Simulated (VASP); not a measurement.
ReB2, 6 atoms in the cell. The typed cell holds 6 atoms: a = 2.900 Å, b = 2.900 Å, c = 7.478 Å, α = 90.00°, β = 90.00°, γ = 120.00°.  The cell isn't the ideal one: atoms moved at random, drawn with an rms of 0.05 Å.

* Program: VASP 6.6.1
* Task: single point
* Functional: PBE
* Potentials or basis: VASP PAW PBE potentials, release 64 (Re, B)
* Cutoff: 520 eV
* k mesh: 11 × 11 × 4
* Occupations: fermi-dirac, width 0.05 eV
* Spin: no spin polarisation
* Further INCAR settings: ALGO = Normal; EDIFF = 1e-07; NBANDS = 22

Potentials or basis: VASP PAW PBE potentials, release 64 (Re, B).

Command:

```console
$ cat potpaw_PBE.64/Re/POTCAR potpaw_PBE.64/B/POTCAR > POTCAR
$ mpirun -np 1 vasp_std > vasp.out
```

Hardware: 1 thread of AMD EPYC 7R43 64-Core Processor (Zen 3) (shared host).

Problem. How long does it take, and how much memory?

Solution. Run time: 8.1 min on 1 thread of AMD EPYC 7R43 64-Core Processor (Zen 3) (shared host), peak memory 0.34 GiB. Counts: scf iterations 15, k points 243.
